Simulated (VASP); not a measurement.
# TaRe (Cmmm) in VASP: single point with r2SCAN

Aim: the single point of TaRe with r2SCAN.

Program: VASP 6.6.1. These are calculated values, not measurements. Logs are shortened: lines on timing, memory, paths and dates and some standing lists are left out, and cuts for length are marked.

## Step 1: The cell of the first run

Symmetry: Cmmm, No. 65, orthorhombic system. Conventional cell: a = 3.193 Å, b = 4.579 Å, c = 4.444 Å, α = 90.00°, β = 90.00°, γ = 90.00°. Ta (site symmetry mmm) has 8 Re at 2.74 to 3.19 Å and 6 Ta at 2.79 to 3.19 Å within 3.6 Å. Within 3.6 Å of Re (site symmetry mmm) lie 8 Ta at 2.74 to 3.19 Å and 6 Re at 2.79 to 3.19 Å.

## Step 2: Single point, r2SCAN

Contents of POSCAR:

```
TaRe
1.0
    1.5963330000     -2.2893160000      0.0000000000
    1.5963330000      2.2893160000      0.0000000000
    0.0000000000      0.0000000000      4.4440930000
Ta Re
1 1
Direct
    0.5000000000      0.5000000000      0.5000000000
    0.0000000000      0.0000000000      0.0000000000
```

Contents of INCAR.step1:

```
PREC     = Accurate       # precision mode
ENCUT    = 520            # plane-wave cutoff, eV
ISMEAR   = 0              # smearing method
SIGMA    = 0.1            # smearing width, eV
LREAL    = F              # projectors in reciprocal space
LASPH    = T              # aspherical terms in the spheres
NELM     = 60             # most SCF steps
NBANDS   = 16             # bands
GGA      = PE             # functional
ALGO     = Normal         # electronic algorithm
EDIFF    = 1E-4           # SCF threshold, eV
LWAVE    = T              # write WAVECAR
LCHARG   = F              # write CHGCAR
```

Contents of INCAR.step2:

```
PREC     = Accurate       # precision mode
ENCUT    = 520            # plane-wave cutoff, eV
EDIFF    = 1E-6           # SCF threshold, eV
ISMEAR   = 0              # smearing method
SIGMA    = 0.1            # smearing width, eV
LREAL    = F              # projectors in reciprocal space
LASPH    = T              # aspherical terms in the spheres
NELM     = 60             # most SCF steps
ALGO     = Normal         # electronic algorithm
ISIF     = 2              # what is computed and relaxed
LWAVE    = F              # write WAVECAR
LCHARG   = F              # write CHGCAR
METAGGA  = R2SCAN         # meta-GGA
LMIXTAU  = T            
NBANDS   = 16             # bands
ISTART   = 1
```

Contents of KPOINTS:

```
Automatic mesh
0
Gamma
  11 11 7
```

Potentials or basis: VASP PAW PBE potentials, release 64 (Ta_pv, Re).

Command:

```console
cat potpaw_PBE.64/Ta_pv/POTCAR potpaw_PBE.64/Re/POTCAR > POTCAR
cp INCAR.step1 INCAR
mpirun -np 1 vasp_std > vasp.out
cp INCAR.step2 INCAR
mpirun -np 1 vasp_std > vasp.out
```

OUTCAR:

```text
PREC = Accurate
   ENCUT = 520
   EDIFF = 1E-6
   ISMEAR = 0
   LREAL = F
   LASPH = T
   NELM = 60
   ISIF = 2
   METAGGA = R2SCAN
   ISTART = 1

 ion  position               nearest neighbor table
   1  0.500  0.500  0.500-   2 2.74   2 2.74   2 2.74   2 2.74   2 3.19   2 3.19   2 3.19   2 3.19

   2  0.000  0.000  0.000-   1 2.74   1 2.74   1 2.74   1 2.74   1 3.19   1 3.19   1 3.19   1 3.19

  LATTYP: Found a base centered orthorhombic cell.
 ALAT       =     3.1926660000
 B/A-ratio  =     1.4341092993
 C/A-ratio  =     1.3919692821

  Lattice vectors:

 A1 = (   1.5963330000,  -2.2893160000,   0.0000000000)
 A2 = (   1.5963330000,   2.2893160000,   0.0000000000)
 A3 = (   0.0000000000,   0.0000000000,   4.4440930000)

Analysis of symmetry for initial positions (statically):
=====================================================================
 Subroutine PRICEL returns:
 Original cell was already a primitive cell.

 Routine SETGRP: Setting up the symmetry group for a
 base centered orthorhombic supercell.

 Subroutine GETGRP returns: Found  8 space group operations
 (whereof  8 operations were pure point group operations)
 out of a pool of  8 trial point group operations.

The static configuration has the point symmetry D_2h.

Analysis of symmetry for dynamics (positions and initial velocities):
=====================================================================
 Subroutine PRICEL returns:
 Original cell was already a primitive cell.

 Routine SETGRP: Setting up the symmetry group for a
 base centered orthorhombic supercell.

 Subroutine GETGRP returns: Found  8 space group operations
 (whereof  8 operations were pure point group operations)
 out of a pool of  8 trial point group operations.

The dynamic configuration has the point symmetry D_2h.

 Subroutine INISYM returns: Found  8 space group operations
 (whereof  8 operations are pure point group operations),
 and found     1 'primitive' translations

----------------------------------------------------------------------------------------

                                     Primitive cell

  volume of cell :      32.4820

  direct lattice vectors                    reciprocal lattice vectors
     1.596333000 -2.289316000  0.000000000     0.313217856 -0.218405847  0.000000000
     1.596333000  2.289316000  0.000000000     0.313217856  0.218405847  0.000000000
     0.000000000  0.000000000  4.444093000     0.000000000  0.000000000  0.225017793

  length of vectors
     2.790922212  2.790922212  4.444093000     0.381846225  0.381846225  0.225017793

  position of ions in fractional coordinates (direct lattice)
     0.500000000  0.500000000  0.500000000
     0.000000000  0.000000000  0.000000000

  ion indices of the primitive-cell ions
   primitive index   ion index
                 1           1
                 2           2

----------------------------------------------------------------------------------------

 KPOINTS: Automatic mesh

Automatic generation of k-mesh.
 Grid dimensions read from file:
 generate k-points for:   11   11    7

 Generating k-lattice:

  Cartesian coordinates                     Fractional coordinates (reciprocal lattice)
     0.028474351 -0.019855077  0.000000000     0.090909091  0.000000000  0.000000000
     0.028474351  0.019855077  0.000000000     0.000000000  0.090909091  0.000000000
     0.000000000  0.000000000  0.032145399     0.000000000  0.000000000  0.142857143

  Length of vectors
     0.034713293  0.034713293  0.032145399

  Shift w.r.t. Gamma in fractional coordinates (k-lattice)
     0.000000000  0.000000000  0.000000000

 Subroutine IBZKPT returns following result:
 ===========================================

 Found    144 irreducible k-points:

 Following reciprocal coordinates:
            Coordinates               Weight
  0.000000  0.000000  0.000000      1.000000
  0.090909 -0.000000  0.000000      4.000000
  0.181818  0.000000  0.000000      4.000000
  0.272727 -0.000000  0.000000      4.000000
  0.363636 -0.000000  0.000000      4.000000
  0.454545  0.000000  0.000000      4.000000
[... 16 lines left out ...]
 -0.272727  0.181818  0.000000      4.000000
 -0.181818  0.181818  0.000000      2.000000
 [... further k-points ...]
   k-points           NKPTS =    144   k-points in BZ     NKDIM =    144   number of bands    NBANDS=     16
   number of dos      NEDOS =    301   number of ions     NIONS =      2
   total plane-waves  NPLWV =  20736
   dimension x,y,z NGX =    24 NGY =   24 NGZ =   36
   dimension x,y,z NGXF=    48 NGYF=   48 NGZF=   72
   ions per type =               1   1
   NGX,Y,Z   is equivalent  to a cutoff of  14.30, 14.30, 13.47 a.u.
   NGXF,Y,Z  is equivalent  to a cutoff of  28.59, 28.59, 26.93 a.u.
 SYSTEM =  unknown system
   PREC   = accura    normal or accurate (medium, high low for compatibility)
   ISTART =      1    job   : 0-new  1-cont  2-samecut
   ICHARG =      0    charge: 1-file 2-atom 10-const
   ISPIN  =      1    spin polarized calculation?
   LNONCOLLINEAR =      F non collinear calculations
   LSORBIT =      F    spin-orbit coupling
   LASPH  =      T    aspherical Exc in radial PAW
   ENCUT  =  520.0 eV  38.22 Ry    6.18 a.u.   5.19  5.19  8.26*2*pi/ulx,y,z
   NELM   =     60;   NELMIN=  2; NELMDL=  0     # of ELM steps
   EDIFF  = 0.1E-05   stopping-criterion for ELM
   LREAL  =      F    real-space projection
   EDIFFG = 0.1E-04   stopping-criterion for IOM
   NSW    =      0    number of steps for IOM
   IBRION =     -1    ionic relax: 0-MD 1-quasi-New 2-CG
   NFREE  =      0    steps in history (QN), initial steepest desc. (CG)
   ISIF   =      2    stress and relaxation
   ISYM   =      2    0-nonsym 1-usesym 2-fastsym
   POTIM  = 0.5000    time-step for ionic-motion
   TEBEG  =    0.0;   TEEND  =   0.0 temperature during run
   PSTRESS=    0.0 pullay stress
   NELECT =      18.0000    total number of electrons
   NUPDOWN=      -1.0000    fix difference up-down
   EMIN   =  10.00;   EMAX   =-10.00  energy-range for DOS
   EFERMI =   0.00;   METHOD = LEGACY
   ISMEAR =     0;   SIGMA  =   0.10  broadening in eV -4-tet -1-fermi 0-gaus
   EFERMI_NEDOS =   21; number of points for ismear=-14 and -15
   IALGO  =     38    algorithm
   IMIX   =      4    mixing-type and parameters
     AMIX     =   0.40;   BMIX     =  1.00
     AMIX_MAG =   1.60;   BMIX_MAG =  1.00
  volume/ion in A,a.u.               =      16.24       109.60
  Fermi-wavevector in a.u.,A,eV,Ry     =   1.344678  2.541072 24.601485  1.808158
  Thomas-Fermi vector in A             =   2.472652
   LORBIT       =      0    0 simple, 1 ext, 2 COOP (PROOUT), +10 PAW based schemes
   METAGGA = R2SCAN    functional components
   LHFCALC =     F    Hartree Fock is set to
   AEXX    =    0.0000 exact exchange contribution
   IVDW    =     0    specifies the selected vdW correction
   LEPSILON=     F    determine dielectric tensor
   LRPA    =     F    only Hartree local field effects (RPA)
 non-spin polarized calculation
 Gauss-broadening in eV      SIGMA  =   0.10
  energy-cutoff  :      520.00
  volume of cell :       32.48
 maximum number of plane-waves:       887
 NGX is ok and might be reduce to    24
   NGX = 11   NGY = 11   NGZ = 17

 number of electron      18.0000000 magnetization

 Free energy of the ion-electron system (eV)
  ---------------------------------------------------
  ext. energy  EPLUGINS =         0.00000000
  ---------------------------------------------------
  free energy    TOTEN  =      -101.52692844 eV

  energy without entropy =     -101.52138843  energy(sigma->0) =     -101.52415843

 E-fermi :   7.0167     XC(G=0): -14.3822

 val. band max:        7.0102309182   @ k =   0.2727   0.2727   0.0000
 cond. band min:       7.0220801186   @ k =   0.3636   0.0909   0.0000
 fundamental gap:      0.0118492005
 Fermi energy:         7.0167176163

 k-point     1 :       0.0000    0.0000    0.0000
  band No.  band energies     occupation
      1     -28.5274      2.00000
      2     -27.9440      2.00000
      3     -27.7429      2.00000
      4      -2.8706      2.00000
      5       0.7386      2.00000
      6       3.2406      2.00000
[... 8 lines left out ...]
     15      13.7882      0.00000
     16      18.5161      0.00000

 k-point     2 :       0.0909   -0.0000    0.0000
  band No.  band energies     occupation
      1     -28.5183      2.00000
      2     -28.0037      2.00000
      3     -27.7864      2.00000
      4      -2.5707      2.00000
      5       1.0174      2.00000
      6       3.2971      2.00000
[... 8 lines left out ...]
     15      14.2160      0.00000
     16      18.4758      0.00000

 k-point     3 :       0.1818    0.0000    0.0000
  band No.  band energies     occupation
      1     -28.4937      2.00000
      2     -28.2225      2.00000
      3     -27.8381      2.00000
      4      -1.7290      2.00000
      5       1.7401      2.00000
      6       3.4068      2.00000
[... 8 lines left out ...]
     15      15.5398      0.00000
     16      17.4440      0.00000

 k-point     4 :       0.2727   -0.0000    0.0000
  band No.  band energies     occupation
      1     -28.5339      2.00000
      2     -28.4614      2.00000
      3     -27.8677      2.00000
      4      -0.5192      2.00000
      5       2.4459      2.00000
      6       3.6700      2.00000
[... 8 lines left out ...]
     15      16.2082      0.00000
     16      17.4269      0.00000

 k-point     5 :       0.3636   -0.0000    0.0000
  band No.  band energies     occupation
      1     -28.8155      2.00000
      2     -28.4314      2.00000
      3     -27.8874      2.00000
      4       0.7408      2.00000
      5       2.5846      2.00000
      6       3.7382      2.00000
[... 8 lines left out ...]
     15      15.7449      0.00000
     16      18.0287      0.00000

 k-point     6 :       0.4545    0.0000    0.0000
  band No.  band energies     occupation
      1     -28.9790      2.00000
      2     -28.4135      2.00000
      3     -27.8980      2.00000
      4       1.5197      2.00000
      5       2.6285      2.00000
      6       3.4082      2.00000
[... 8 lines left out ...]
     15      15.7644      0.00000
     16      17.3301      0.00000
[... 267 lines left out ...]
 k-point    21 :      -0.4545    0.1818    0.0000
  band No.  band energies     occupation
      1     -28.8964      2.00000
      2     -28.3790      2.00000
      3     -28.1431      2.00000
      4       1.8974      2.00000
      5       2.8867      2.00000
      6       2.9021      2.00000
[... 8 lines left out ...]
     15      16.0338      0.00000
     16      17.9125      0.00000

 k-point    22 :      -0.3636    0.1818    0.0000
  band No.  band energies     occupation
      1     -28.7176      2.00000
      2     -28.3973      2.00000
      3     -28.1087      2.00000
      4       0.5544      2.00000
      5       2.8052      2.00000
      6       3.1440      2.00000
[... 8 lines left out ...]
     15      16.9362      0.00000
     16      17.8506      0.00000

 k-point    23 :      -0.2727    0.1818    0.0000
  band No.  band energies     occupation
      1     -28.4383      2.00000
      2     -28.4276      2.00000
      3     -28.0972      2.00000
      4      -0.5986      2.00000
      5       2.2381      2.00000
      6       3.7241      2.00000
[... 8 lines left out ...]
     15      15.5939      0.00000
     16      17.8172      0.00000

 k-point    24 :      -0.1818    0.1818    0.0000
  band No.  band energies     occupation
      1     -28.4602      2.00000
      2     -28.1534      2.00000
      3     -28.1003      2.00000
      4      -1.4314      2.00000
      5       1.7776      2.00000
      6       4.5494      2.00000
[... 8 lines left out ...]
     15      13.7907      0.00000
     16      18.3957      0.00000

 [... further k-points ...]
[... 5 lines left out ...]
  --------------------------------------------------------------------------------------
  -------------------------------------------------------------------------------------
  Total       -0.1892899     -0.2734310     -0.2395556      0.0000000      0.0000000      0.0000000
  in kB       -9.3367499    -13.4870178    -11.8161085      0.0000000      0.0000000      0.0000000
  external PRESSURE =     -11.5466254 kB  Pullay stress =       0.0000000 kB

 VOLUME and BASIS-vectors are now :
 -----------------------------------------------------------------------------
  energy-cutoff  :      520.00
  volume of cell :       32.48
      direct lattice vectors                 reciprocal lattice vectors
     1.596333000 -2.289316000  0.000000000     0.313217856 -0.218405847  0.000000000
     1.596333000  2.289316000  0.000000000     0.313217856  0.218405847  0.000000000
     0.000000000  0.000000000  4.444093000     0.000000000  0.000000000  0.225017793

 POSITION                                       TOTAL-FORCE (eV/Angst)
 -----------------------------------------------------------------------------------
      1.59633      0.00000      2.22205        -0.000000      0.000000      0.000000
      0.00000      0.00000      0.00000         0.000000      0.000000      0.000000
 -----------------------------------------------------------------------------------
    total drift:                                0.000000      0.000000     -0.000000

  FREE ENERGIE OF THE ION-ELECTRON SYSTEM (eV)
  ---------------------------------------------------
  free  energy   TOTEN  =      -101.5269284418 eV

  energy  without entropy=     -101.5213884267  energy(sigma->0) =     -101.52415843
```

Run time: 5.9 min. Hardware: 1 thread of Intel Xeon 8259CL, shared host; peak memory 0.22 GiB.

Results:

```
Free energy            : -101.5269 eV
Pressure               : -1.2 GPa
Band gap on the k mesh : zero (bands 9 and 10 overlap by 3.43 eV)
```

Caveat: the PAW data sets were made with another functional, which shifts forces and pressure a little; spin-orbit coupling is left out, which moves the levels of the heavy elements.
